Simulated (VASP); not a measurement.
# Li2FeS2 (P-3m1) in VASP: notebook, part 3 of 3

VASP 6.6.1. The steps go on from the part before.

### 6 Single point, PBEsol+U, collinear spin, ferromagnetic start

This run uses another cell than the first one, of 15.87 Å³/atom.

INCAR reads:

```
PREC = Accurate
ENCUT = 520
EDIFF = 1E-7
ISMEAR = -1
SIGMA = 0.1
LREAL = False
LASPH = True
NELM = 150
ALGO = Normal
ISIF = 2
LWAVE = False
LCHARG = False
ISPIN = 2
MAGMOM = 0 0 3.5 0 0
LORBIT = 11
LMAXMIX = 4
LDAU = True
LDAUTYPE = 2
LDAUL = -1 2 -1
LDAUU = 0 2 0
LDAUJ = 0 0 0
LDAUPRINT = 1
GGA = PS
NBANDS = 25
```

KPOINTS reads:

```
regular mesh
0
Gamma
  8 8 5
```

POSCAR reads:

```
Li2FeS2
1.0
    3.8556652429      0.0000000000      0.0000000000
   -1.9278326215      3.3391038946      0.0000000000
    0.0000000000      0.0000000000      6.1649959458
Li Fe S
2 1 2
Direct
    0.3333333333      0.6666666667      0.3591620000
    0.6666666667      0.3333333333      0.6408380000
    0.0000000000      0.0000000000      0.0000000000
    0.3333333333      0.6666666667      0.7759270000
    0.6666666667      0.3333333333      0.2240730000
```

Potentials or basis: VASP PAW PBE potentials, release 64 (Li_sv, Fe, S).

Run with:

```bash
cat potpaw_PBE.64/Li_sv/POTCAR potpaw_PBE.64/Fe/POTCAR potpaw_PBE.64/S/POTCAR > POTCAR
mpirun -np 1 vasp_std > vasp.out
```

OUTCAR:

```text
PREC = Accurate
   ENCUT = 520
   EDIFF = 1E-7
   ISMEAR = -1
   LREAL = False
   LASPH = True
   NELM = 150
   ISIF = 2
   ISPIN = 2
   LORBIT = 11
   GGA = PS

 ion  position               nearest neighbor table
   1  0.333  0.667  0.359-   5 2.38   5 2.38   5 2.38   4 2.57
   2  0.667  0.333  0.641-   4 2.38   4 2.38   4 2.38   5 2.57
   3  0.000  0.000  0.000-   4 2.62   5 2.62   5 2.62   4 2.62   5 2.62   4 2.62
   4  0.333  0.667  0.776-   2 2.38   2 2.38   2 2.38   1 2.57   3 2.62   3 2.62   3 2.62
   5  0.667  0.333  0.224-   1 2.38   1 2.38   1 2.38   2 2.57   3 2.62   3 2.62   3 2.62

  LATTYP: Found a hexagonal cell.
 ALAT       =     3.8556652429
 C/A-ratio  =     1.5989448143

  Lattice vectors:

 A1 = (   3.8556652429,   0.0000000000,   0.0000000000)
 A2 = (  -1.9278326215,   3.3391038946,   0.0000000000)
 A3 = (   0.0000000000,   0.0000000000,   6.1649959458)

Analysis of symmetry for initial positions (statically):
[... 1587 lines left out ...]
 [... further k-points ...]
[... 5 lines left out ...]
  --------------------------------------------------------------------------------------
  -------------------------------------------------------------------------------------
  Total       -2.0591765     -2.0591764     -1.8027035      0.0000000      0.0000000     -0.0000000
  in kB      -41.5663717    -41.5663679    -36.3892280      0.0000000      0.0000000     -0.0000000
  external PRESSURE =     -39.8406559 kB  Pullay stress =       0.0000000 kB

 VOLUME and BASIS-vectors are now :
 -----------------------------------------------------------------------------
  energy-cutoff  :      520.00
  volume of cell :       79.37
      direct lattice vectors                 reciprocal lattice vectors
     3.855665243  0.000000000  0.000000000     0.259358616  0.149740774  0.000000000
    -1.927832621  3.339103895  0.000000000     0.000000000  0.299481547  0.000000000
     0.000000000  0.000000000  6.164995946     0.000000000  0.000000000  0.162206108

 POSITION                                       TOTAL-FORCE (eV/Angst)
 -----------------------------------------------------------------------------------
     -0.00000      2.22607      2.21423        -0.000000      0.000000     -0.012155
      1.92783      1.11303      3.95076         0.000000     -0.000000      0.012155
      0.00000      0.00000      0.00000        -0.000000     -0.000000     -0.000000
     -0.00000      2.22607      4.78359        -0.000000     -0.000000      0.165272
      1.92783      1.11303      1.38141         0.000000     -0.000000     -0.165272
 -----------------------------------------------------------------------------------
    total drift:                               -0.000000      0.000000      0.000000

  FREE ENERGIE OF THE ION-ELECTRON SYSTEM (eV)
  ---------------------------------------------------
  free  energy   TOTEN  =       -24.3351889049 eV

  energy  without entropy=      -24.2573989250  energy(sigma->0) =      -24.29629391

 total charge

# of ion       s       p       d       tot
------------------------------------------
    1        2.023   0.068   0.000   2.091
    2        2.023   0.068   0.000   2.091
    3        0.288   0.285   6.008   6.582
    4        1.311   2.420   0.000   3.731
    5        1.311   2.420   0.000   3.731
--------------------------------------------------
tot          6.957   5.261   6.008  18.226

 magnetization (x)

# of ion       s       p       d       tot
------------------------------------------
    1        0.002   0.004   0.000   0.006
    2        0.002   0.004   0.000   0.006
    3        0.021   0.020   3.524   3.566
    4        0.013   0.097   0.000   0.110
    5        0.013   0.097   0.000   0.110
--------------------------------------------------
tot          0.051   0.223   3.524   3.798
```

It took 93 s on 1 thread of Intel Xeon 6975P-C (Granite Rapids), shared host; peak memory 0.3 GiB.

What came out:

| Property | Result |
| --- | --- |
| Free energy | -24.3352 eV |
| Largest force | 0.165 eV/Å |
| Band gap on the k mesh | zero (filled and empty bands overlap) |
| Net moment | 4.00 μB per cell |
| Site moments | Li +0.01; Fe +3.57; S +0.11 μB |
| Valence electrons inside the program's atomic spheres | Li 2.09; Fe 6.58; S 3.73 |

Forces on the atoms (eV/Å):
```
Li   0.000  0.000 -0.012
Li   0.000  0.000  0.012
Fe   0.000  0.000  0.000
S    0.000  0.000  0.165
S    0.000  0.000 -0.165
```

Eigenvalues of the final occupation matrices:
| site | spin | trace | eigenvalues |
| --- | --- | --- | --- |
| site 3 d | 1 | 4.78 | 0.94 0.94 0.95 0.97 0.97 |
| site 3 d | 2 | 1.25 | 0.04 0.14 0.14 0.47 0.47 |

Caveat: the cutoff is under 1.25 times the usual one of these potentials, so pressure, stress and relaxed cells hold a basis-set (Pulay) error; the PAW data sets were made with another functional, which shifts forces and pressure a little; a cell with one magnetic atom can't hold antiferromagnetic order, which such compounds often take. The state reached can hang on the start; a lower one may exist.

### 7 The runs side by side

| cell | gap on the mesh (eV) | moment (μB) | largest force (eV/Å) |
| --- | --- | --- | --- |
| a = 3.647, b = 3.647, c = 5.831 Å, angles 90.0, 90.0, 120.0°, 5 atoms | none | 4.00 | 0.19 |
| a = 3.701, b = 3.701, c = 5.918 Å, angles 90.0, 90.0, 120.0°, 5 atoms | none | 4.00 | 0.13 |
| a = 3.754, b = 3.754, c = 6.003 Å, angles 90.0, 90.0, 120.0°, 5 atoms | none | 4.00 | 0.08 |
| a = 3.806, b = 3.806, c = 6.085 Å, angles 90.0, 90.0, 120.0°, 5 atoms | none | 4.00 | 0.11 |
| a = 3.856, b = 3.856, c = 6.165 Å, angles 90.0, 90.0, 120.0°, 5 atoms | none | 4.00 | 0.17 |

Alike in all rows: task single point; level PBEsol+U; potentials or basis VASP PAW PBE potentials, release 64 (Li_sv, Fe, S); spin collinear, ferromagnetic start; Fe d U = 2.0 eV; k mesh 8 × 8 × 5; cutoff (eV) 520; smearing fermi-dirac 0.1 eV.

Caveats: the cutoff is under 1.25 times the usual one of these potentials, so pressure, stress and relaxed cells hold a basis-set (Pulay) error; the PAW data sets were made with another functional, which shifts forces and pressure a little; a cell with one magnetic atom can't hold antiferromagnetic order, which such compounds often take.

Absolute energies hang on the potentials; compare differences alone.
